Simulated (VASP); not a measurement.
# CaPb (P4/mmm) in VASP: further runs

The runs below take CaPb through single point, with PBEsol.

Program: VASP 6.6.1. These are calculated values, not measurements. Logs are shortened: lines on timing, memory, paths and dates and some standing lists are left out, and cuts for length are marked.

**1. The cell of the first run**

It takes space group P4/mmm (No. 123, tetragonal). Conventional cell: a = 3.559 Å, b = 3.559 Å, c = 4.509 Å, α = 90.00°, β = 90.00°, γ = 90.00°. Ca (site symmetry 4/mmm) has 8 Pb at 3.38 Å and 6 Ca at 3.56 to 4.51 Å within 4.6 Å. Pb (site symmetry 4/mmm) has 8 Ca at 3.38 Å and 6 Pb at 3.56 to 4.51 Å within 4.6 Å.

**2. Single point, PBEsol (28.55 Å³/atom)**

Contents of INCAR:

```
ALGO = Fast ; EDIFF = 1E-6
ENCUT = 520 ; GGA = PS
ISIF = 2 ; ISMEAR = 0
LASPH = T ; LCHARG = T
LELF = T ; LREAL = F
LVHAR = T ; LWAVE = F
NBANDS = 19 ; NELM = 80
PREC = Accurate ; SIGMA = 0.15
```

Contents of KPOINTS:

```
k-points
0
Gamma
  14 14 12
```

Contents of POSCAR:

```
CaPb
1.0
    3.5590401148      0.0000000000      0.0000000000
    0.0000000000      3.5590401148      0.0000000000
    0.0000000000      0.0000000000      4.5085920175
Ca Pb
1 1
Direct
    0.0000000000      0.0000000000      0.0000000000
    0.5000000000      0.5000000000      0.5000000000
```

Potentials or basis: VASP PAW PBE potentials, release 64 (Ca_sv, Pb_d).

On the command line:

```sh
cat potpaw_PBE.64/Ca_sv/POTCAR potpaw_PBE.64/Pb_d/POTCAR > POTCAR
mpirun -np 1 vasp_std > vasp.out
```

OUTCAR:

```text
EDIFF = 1E-6
   ENCUT = 520
   GGA = PS
   ISIF = 2
   ISMEAR = 0
   LASPH = T
   LREAL = F
   NELM = 80
   PREC = Accurate

 ion  position               nearest neighbor table
   1  0.000  0.000  0.000-   2 3.38   2 3.38   2 3.38   2 3.38   2 3.38   2 3.38   2 3.38   2 3.38

   2  0.500  0.500  0.500-   1 3.38   1 3.38   1 3.38   1 3.38   1 3.38   1 3.38   1 3.38   1 3.38

  LATTYP: Found a simple tetragonal cell.
 ALAT       =     3.5590401148
 C/A-ratio  =     1.2668000000

  Lattice vectors:

 A1 = (   3.5590401148,   0.0000000000,   0.0000000000)
 A2 = (   0.0000000000,   3.5590401148,   0.0000000000)
 A3 = (   0.0000000000,   0.0000000000,   4.5085920175)

Analysis of symmetry for initial positions (statically):
=====================================================================
 Subroutine PRICEL returns:
 Original cell was already a primitive cell.

 Routine SETGRP: Setting up the symmetry group for a
 simple tetragonal supercell.

 Subroutine GETGRP returns: Found 16 space group operations
 (whereof 16 operations were pure point group operations)
 out of a pool of 16 trial point group operations.

The static configuration has the point symmetry D_4h.

Analysis of symmetry for dynamics (positions and initial velocities):
=====================================================================
 Subroutine PRICEL returns:
 Original cell was already a primitive cell.

 Routine SETGRP: Setting up the symmetry group for a
 simple tetragonal supercell.

 Subroutine GETGRP returns: Found 16 space group operations
 (whereof 16 operations were pure point group operations)
 out of a pool of 16 trial point group operations.

The dynamic configuration has the point symmetry D_4h.

 Subroutine INISYM returns: Found 16 space group operations
 (whereof 16 operations are pure point group operations),
 and found     1 'primitive' translations

----------------------------------------------------------------------------------------

                                     Primitive cell

  volume of cell :      57.1093

  direct lattice vectors                    reciprocal lattice vectors
     3.559040115  0.000000000  0.000000000     0.280974636  0.000000000  0.000000000
     0.000000000  3.559040115  0.000000000     0.000000000  0.280974636  0.000000000
     0.000000000  0.000000000  4.508592017     0.000000000  0.000000000  0.221798734

  length of vectors
     3.559040115  3.559040115  4.508592017     0.280974636  0.280974636  0.221798734

  position of ions in fractional coordinates (direct lattice)
     0.000000000  0.000000000  0.000000000
     0.500000000  0.500000000  0.500000000

  ion indices of the primitive-cell ions
   primitive index   ion index
                 1           1
                 2           2

----------------------------------------------------------------------------------------

 KPOINTS: k-points

Automatic generation of k-mesh.
 Grid dimensions read from file:
 generate k-points for:   14   14   12

 Generating k-lattice:

  Cartesian coordinates                     Fractional coordinates (reciprocal lattice)
     0.020069617  0.000000000  0.000000000     0.071428571  0.000000000  0.000000000
     0.000000000  0.020069617  0.000000000     0.000000000  0.071428571  0.000000000
     0.000000000  0.000000000  0.018483228     0.000000000  0.000000000  0.083333333

  Length of vectors
     0.020069617  0.020069617  0.018483228

  Shift w.r.t. Gamma in fractional coordinates (k-lattice)
     0.000000000  0.000000000  0.000000000

 Subroutine IBZKPT returns following result:
 ===========================================

 Found    252 irreducible k-points:

 Following reciprocal coordinates:
            Coordinates               Weight
  0.000000  0.000000  0.000000      1.000000
  0.071429  0.000000  0.000000      4.000000
  0.142857  0.000000  0.000000      4.000000
  0.214286  0.000000  0.000000      4.000000
  0.285714  0.000000  0.000000      4.000000
  0.357143  0.000000  0.000000      4.000000
[... 16 lines left out ...]
[... 52 lines left out ...]
      1     -35.6380      2.00000
      2     -16.8582      2.00000
      3     -16.7192      2.00000
      4     -16.6702      2.00000
      5     -11.0077      2.00000
      6     -10.9192      2.00000
[... 11 lines left out ...]
     18      11.2160      0.00000
     19      11.8773      0.00000

 k-point     7 :       0.4286    0.0000    0.0000
  band No.  band energies     occupation
      1     -35.6357      2.00000
      2     -16.8873      2.00000
      3     -16.7166      2.00000
      4     -16.6678      2.00000
      5     -11.0004      2.00000
      6     -10.9286      2.00000
[... 11 lines left out ...]
     18      11.0382      0.00000
     19      12.7356      0.00000

 k-point     8 :       0.5000    0.0000    0.0000
  band No.  band energies     occupation
      1     -35.6348      2.00000
      2     -16.8977      2.00000
      3     -16.7157      2.00000
      4     -16.6670      2.00000
      5     -10.9981      2.00000
      6     -10.9319      2.00000
[... 256 lines left out ...]
 k-point    20 :       0.4286    0.1429    0.0000
  band No.  band energies     occupation
      1     -35.6326      2.00000
      2     -16.8808      2.00000
      3     -16.7112      2.00000
      4     -16.7053      2.00000
      5     -10.9562      2.00000
      6     -10.9474      2.00000
[... 11 lines left out ...]
     18      11.3484      0.00000
     19      11.7277      0.00000

 k-point    21 :       0.5000    0.1429    0.0000
  band No.  band energies     occupation
      1     -35.6317      2.00000
      2     -16.8910      2.00000
      3     -16.7102      2.00000
      4     -16.7043      2.00000
      5     -10.9540      2.00000
      6     -10.9511      2.00000
[... 11 lines left out ...]
     18      11.5782      0.00000
     19      11.7117      0.00000

 k-point    22 :       0.2143    0.2143    0.0000
  band No.  band energies     occupation
      1     -35.6387      2.00000
      2     -16.7636      2.00000
      3     -16.7540      2.00000
      4     -16.7183      2.00000
      5     -10.9634      2.00000
      6     -10.9226      2.00000
[... 11 lines left out ...]
     18      10.6242      0.00000
     19      12.2942      0.00000

 k-point    23 :       0.2857    0.2143    0.0000
  band No.  band energies     occupation
      1     -35.6350      2.00000
      2     -16.8051      2.00000
      3     -16.7529      2.00000
      4     -16.7132      2.00000
      5     -10.9408      2.00000
      6     -10.9315      2.00000
[... 11 lines left out ...]
     18      10.8494      0.00000
     19      12.2025      0.00000

 k-point    24 :       0.3571    0.2143    0.0000
  band No.  band energies     occupation
      1     -35.6316      2.00000
      2     -16.8459      2.00000
      3     -16.7482      2.00000
      4     -16.7086      2.00000
      5     -10.9570      2.00000
      6     -10.9225      2.00000
[... 11 lines left out ...]
     18      11.0102      0.00000
     19      11.9228      0.00000

 [... further k-points ...]

------------------------ aborting loop because EDIFF is reached ----------------------------------------

  FORCE on cell =-STRESS in cart. coord.  units (eV):
  Direction    XX          YY          ZZ          XY          YZ          ZX
  --------------------------------------------------------------------------------------
  -------------------------------------------------------------------------------------
  Total        0.0094098      0.0094098      0.1469945      0.0000000     -0.0000000     -0.0000000
  in kB        0.2639868      0.2639868      4.1238700      0.0000000     -0.0000000     -0.0000000
  external PRESSURE =       1.5506146 kB  Pullay stress =       0.0000000 kB

 VOLUME and BASIS-vectors are now :
 -----------------------------------------------------------------------------
  energy-cutoff  :      520.00
  volume of cell :       57.11
      direct lattice vectors                 reciprocal lattice vectors
     3.559040115  0.000000000  0.000000000     0.280974636  0.000000000  0.000000000
     0.000000000  3.559040115  0.000000000     0.000000000  0.280974636  0.000000000
     0.000000000  0.000000000  4.508592017     0.000000000  0.000000000  0.221798734

 POSITION                                       TOTAL-FORCE (eV/Angst)
 -----------------------------------------------------------------------------------
      0.00000      0.00000      0.00000         0.000000      0.000000      0.000000
      1.77952      1.77952      2.25430         0.000000      0.000000      0.000000
 -----------------------------------------------------------------------------------
    total drift:                                0.000000      0.000000      0.000000

  FREE ENERGIE OF THE ION-ELECTRON SYSTEM (eV)
  ---------------------------------------------------
  free  energy   TOTEN  =        -7.2741693495 eV

  energy  without entropy=       -7.2643634885  energy(sigma->0) =       -7.26926642
```

It took 3.3 min on 1 thread of AMD EPYC 9R45 (Zen 5), shared host; peak memory 0.35 GiB.

Results:

| Item | Value |
| --- | --- |
| Free energy | -7.2742 eV |
| Pressure | 0.2 GPa |
| Band gap on the k mesh | zero (bands 12 and 13 overlap by 3.10 eV) |

Levels at points of the mesh, in eV from the Fermi level:
```
           k point  band 9  band 10  band 11  band 12  band 13  band 14  band 15  band 16
(0.00, 0.00, 0.00)  -16.36   -10.00    -0.37     0.20     1.26     3.39     3.39     3.98
(0.50, 0.00, 0.00)  -16.29    -8.21    -3.89    -0.48     1.52     2.42     3.95     4.09
(0.50, 0.50, 0.00)  -16.24    -6.94    -1.76    -1.76     1.22     2.31     2.32     2.32
(0.00, 0.00, 0.50)  -16.36    -9.33    -4.16     1.35     2.03     2.03     3.10     4.60
(0.50, 0.00, 0.50)  -16.27    -8.08    -2.78    -1.78     0.33     3.34     3.79     3.85
(0.50, 0.50, 0.50)  -16.24    -6.39    -2.13    -2.13    -1.68     3.43     3.55     3.55
```

Caveat: the PAW data sets were made with another functional, which shifts forces and pressure a little; spin-orbit coupling is left out, which moves the levels of the heavy elements.

**3. Single point, PBEsol (28.55 Å³/atom)**

Contents of INCAR:

```
SYSTEM = CaPb
ALGO = Fast
EDIFF = 1E-6
ENCUT = 520
GGA = PS
ISIF = 2
ISMEAR = 0
LASPH = .True.
LCHARG = .False.
LREAL = .False.
LWAVE = .False.
NBANDS = 19
NELM = 80
PREC = Accurate
SIGMA = 0.15
```

Contents of KPOINTS:

```
k-points
0
Gamma
  14 14 12
  0 0 0
```

Contents of POSCAR:

```
CaPb
1.0
    3.4961501731      0.0000000000      0.0000000000
    0.0000000000      3.4961501731      0.0000000000
    0.0000000000      0.0000000000      4.6722550914
Ca Pb
1 1
Direct
    0.0000000000      0.0000000000      0.0000000000
    0.5000000000      0.5000000000      0.5000000000
```

Potentials or basis: VASP PAW PBE potentials, release 64 (Ca_sv, Pb_d).

On the command line:

```sh
cat potpaw_PBE.64/Ca_sv/POTCAR potpaw_PBE.64/Pb_d/POTCAR > POTCAR
mpirun -np 1 vasp_std > vasp.out
```

Run time: 3.4 min. Hardware: 1 thread of AMD EPYC 9R45 (Zen 5), shared host; peak memory 0.35 GiB.

Results (log left out):

| Property | Result |
| --- | --- |
| Free energy | -7.2626 eV |
| Pressure | 0.0 GPa |
| Band gap on the k mesh | zero (bands 12 and 13 overlap by 2.97 eV) |

Stress tensor (GPa, compression positive):
```
 0.72  0.00  0.00
 0.00  0.72  0.00
 0.00  0.00 -1.58
```

Levels at points of the mesh, in eV from the Fermi level:
| k point | band 10 | band 11 | band 12 | band 13 | band 14 | band 15 |
| --- | --- | --- | --- | --- | --- | --- |
| (0.00, 0.00, 0.00) | -10.13 | -0.86 | -0.22 | 1.16 | 3.67 | 3.67 |
| (0.50, 0.00, 0.00) | -8.21 | -3.96 | -0.82 | 1.36 | 2.57 | 3.49 |
| (0.50, 0.50, 0.00) | -6.79 | -1.75 | -1.75 | 1.28 | 1.85 | 2.08 |
| (0.00, 0.00, 0.50) | -9.56 | -4.31 | 1.21 | 2.20 | 2.20 | 2.62 |
| (0.50, 0.00, 0.50) | -8.15 | -2.97 | -1.80 | 0.19 | 3.28 | 3.45 |
| (0.50, 0.50, 0.50) | -6.32 | -2.16 | -2.16 | -1.69 | 3.41 | 3.55 |

Caveat: the PAW data sets were made with another functional, which shifts forces and pressure a little; spin-orbit coupling is left out, which moves the levels of the heavy elements.

**4. Single point, PBEsol (28.55 Å³/atom)**

Contents of INCAR:

```
ALGO = Fast
EDIFF = 1E-7
ENCUT = 520
GGA = PS
ISIF = 2
ISMEAR = 0
LASPH = T
LCHARG = F
LREAL = F
LWAVE = F
NBANDS = 19
NELM = 100
PREC = Accurate
SIGMA = 0.15
```

Contents of KPOINTS:

```
k-points
0
Gamma
  14 14 12
```

Contents of POSCAR:

```
CaPb
1.0
    3.4344721685      0.0000000000      0.0000000000
    0.0000000000      3.4344721685      0.0000000000
    0.0000000000      0.0000000000      4.8415754160
Ca Pb
1 1
Direct
    0.0000000000      0.0000000000      0.0000000000
    0.5000000000      0.5000000000      0.5000000000
```

On the command line:

```sh
cat potpaw_PBE.64/Ca_sv/POTCAR potpaw_PBE.64/Pb_d/POTCAR > POTCAR
mpirun -np 1 vasp_std > vasp.out
```

Wall time 4.3 min (1 thread of AMD EPYC 9R45 (Zen 5), shared host); peak memory 0.36 GiB.

The run converged. Its results:

```
Free energy            : -7.2145 eV
Pressure               : -0.1 GPa
Band gap on the k mesh : zero (bands 12 and 13 overlap by 2.91 eV)
```

Stress tensor (GPa, compression positive):
```
 1.63  0.00  0.00
 0.00  1.63  0.00
 0.00  0.00 -3.55
```

Levels at points of the mesh, in eV from the Fermi level:
```tsv
k point	band 10	band 11	band 12	band 13	band 14	band 15
(0.00, 0.00, 0.00)	-10.28	-1.32	-0.64	1.04	3.84	3.84
(0.50, 0.00, 0.00)	-8.23	-4.04	-1.11	1.17	2.69	3.07
(0.50, 0.50, 0.00)	-6.63	-1.75	-1.75	1.33	1.41	1.86
(0.00, 0.00, 0.50)	-9.79	-4.46	1.06	2.14	2.38	2.38
(0.50, 0.00, 0.50)	-8.21	-3.16	-1.83	0.04	3.13	3.22
(0.50, 0.50, 0.50)	-6.24	-2.19	-2.19	-1.70	3.39	3.39
```

Caveat: the stress differs along the axes, from -4 to 2 GPa; the PAW data sets were made with another functional, which shifts forces and pressure a little; spin-orbit coupling is left out, which moves the levels of the heavy elements.

**5. Single point, PBEsol (28.55 Å³/atom)**

Contents of INCAR:

```
SYSTEM = CaPb
PREC = Accurate
ENCUT = 520
EDIFF = 1E-6
ISMEAR = 0
SIGMA = 0.15
LREAL = .FALSE.
LASPH = .TRUE.
NELM = 80
ALGO = Fast
ISIF = 2
LWAVE = .FALSE.
LCHARG = .FALSE.
GGA = PS
NBANDS = 19
```

Contents of KPOINTS:

```
regular mesh
0
G
  14 14 12
  0 0 0
```

Contents of POSCAR:

```
CaPb
1.0
    3.6229856986      0.0000000000      0.0000000000
    0.0000000000      3.6229856986      0.0000000000
    0.0000000000      0.0000000000      4.3508435254
Ca Pb
1 1
Direct
    0.0000000000      0.0000000000      0.0000000000
    0.5000000000      0.5000000000      0.5000000000
```

On the command line:

```sh
cat potpaw_PBE.64/Ca_sv/POTCAR potpaw_PBE.64/Pb_d/POTCAR > POTCAR
mpirun -np 1 vasp_std > vasp.out
```

Run time: 2.6 min. Hardware: 1 thread of AMD EPYC 9R45 (Zen 5), shared host; peak memory 0.35 GiB.

The run converged. Its results:

* Free energy: -7.2607 eV
* Pressure: 0.4 GPa
* Band gap on the k mesh: zero (bands 12 and 13 overlap by 3.24 eV)

Stress tensor (GPa, compression positive):
```
0.02 0.00 0.00
0.00 0.02 0.00
0.00 0.00 1.24
```

Levels at points of the mesh, in eV from the Fermi level:
| k point | band 10 | band 11 | band 12 | band 13 | band 14 | band 15 |
| --- | --- | --- | --- | --- | --- | --- |
| (0.00, 0.00, 0.00) | -9.97 | 0.05 | 0.48 | 1.25 | 3.02 | 3.02 |
| (0.50, 0.00, 0.00) | -8.31 | -3.92 | -0.20 | 1.56 | 2.13 | 4.05 |
| (0.50, 0.50, 0.00) | -7.19 | -1.86 | -1.86 | 1.06 | 2.47 | 2.47 |
| (0.00, 0.00, 0.50) | -9.20 | -4.12 | 1.39 | 1.78 | 1.78 | 3.47 |
| (0.50, 0.00, 0.50) | -8.09 | -2.67 | -1.87 | 0.37 | 3.29 | 3.70 |
| (0.50, 0.50, 0.50) | -6.54 | -2.17 | -2.17 | -1.79 | 3.37 | 3.47 |

Caveat: the PAW data sets were made with another functional, which shifts forces and pressure a little; spin-orbit coupling is left out, which moves the levels of the heavy elements.

**6. Single point, PBEsol (28.55 Å³/atom)**

Contents of INCAR:

```
PREC     = Accurate       # precision mode
ENCUT    = 520            # plane-wave cutoff, eV
EDIFF    = 1E-6           # SCF threshold, eV
ISMEAR   = 0              # smearing method
SIGMA    = 0.15           # smearing width, eV
LREAL    = False          # projectors in reciprocal space
LASPH    = True           # aspherical terms in the spheres
NELM     = 100            # most SCF steps
ALGO     = Fast           # electronic algorithm
ISIF     = 2              # what is computed and relaxed
LWAVE    = False          # write WAVECAR
LCHARG   = False          # write CHGCAR
GGA      = PS             # functional
NBANDS   = 19             # bands
```

Contents of KPOINTS:

```
regular mesh
0
Gamma
  14 14 12
```

Contents of POSCAR:

```
CaPb
1.0
    3.5908802301      0.0000000000      0.0000000000
    0.0000000000      3.5908802301      0.0000000000
    0.0000000000      0.0000000000      4.4289916758
Ca Pb
1 1
Direct
    0.0000000000      0.0000000000      0.0000000000
    0.5000000000      0.5000000000      0.5000000000
```

Potentials or basis: VASP PAW PBE potentials, release 64 (Ca_sv, Pb_d).

On the command line:

```sh
cat potpaw_PBE.64/Ca_sv/POTCAR potpaw_PBE.64/Pb_d/POTCAR > POTCAR
mpirun -np 1 vasp_std > vasp.out
```

It took 3.4 min on 1 thread of AMD EPYC 9R45 (Zen 5), shared host; peak memory 0.36 GiB.

It converged, with:

```yaml
Free_energy: -7.2687 eV
Pressure: 0.3 GPa
Band_gap_on_the_k_mesh: zero (bands 12 and 13 overlap by 3.17 eV)
```

Stress tensor (GPa, compression positive):
```
-0.12  0.00  0.00
 0.00 -0.12  0.00
 0.00  0.00  1.08
```

Levels at points of the mesh, in eV from the Fermi level:
```tsv
k point	band 10	band 11	band 12	band 13	band 14	band 15
(0.00, 0.00, 0.00)	-9.96	-0.14	0.37	1.28	3.23	3.23
(0.50, 0.00, 0.00)	-8.23	-3.88	-0.32	1.57	2.30	4.09
(0.50, 0.50, 0.00)	-7.04	-1.79	-1.79	1.16	2.42	2.42
(0.00, 0.00, 0.50)	-9.24	-4.11	1.39	1.93	1.93	3.31
(0.50, 0.00, 0.50)	-8.06	-2.70	-1.80	0.38	3.34	3.80
(0.50, 0.50, 0.50)	-6.45	-2.13	-2.13	-1.71	3.42	3.54
```

Caveat: the PAW data sets were made with another functional, which shifts forces and pressure a little; spin-orbit coupling is left out, which moves the levels of the heavy elements.

**7. Overview**

```tsv
cell	further INCAR settings	gap on the mesh (eV)	pressure (GPa)
a = 3.559, b = 3.559, c = 4.509 Å, 2 atoms	ALGO = Fast; EDIFF = 1e-06; NBANDS = 19	none	0.2
a = 3.496, b = 3.496, c = 4.672 Å, 2 atoms	ALGO = Fast; EDIFF = 1e-06; NBANDS = 19	none	0.0
a = 3.434, b = 3.434, c = 4.842 Å, 2 atoms	ALGO = Fast; EDIFF = 1e-07; NBANDS = 19	none	-0.1
a = 3.623, b = 3.623, c = 4.351 Å, 2 atoms	ALGO = Fast; EDIFF = 1e-06; NBANDS = 19	none	0.4
a = 3.591, b = 3.591, c = 4.429 Å, 2 atoms	ALGO = Fast; EDIFF = 1e-06; NBANDS = 19	none	0.3
```

Alike in all rows: task single point; level PBEsol; potentials or basis VASP PAW PBE potentials, release 64 (Ca_sv, Pb_d); no spin polarisation; k mesh 14 × 14 × 12; cutoff (eV) 520; smearing gaussian 0.15 eV.

Caveats: the PAW data sets were made with another functional, which shifts forces and pressure a little; spin-orbit coupling is left out, which moves the levels of the heavy elements; the stress differs along the axes, from -4 to 2 GPa (at least some runs).

Absolute energies hang on the potentials; compare differences alone.
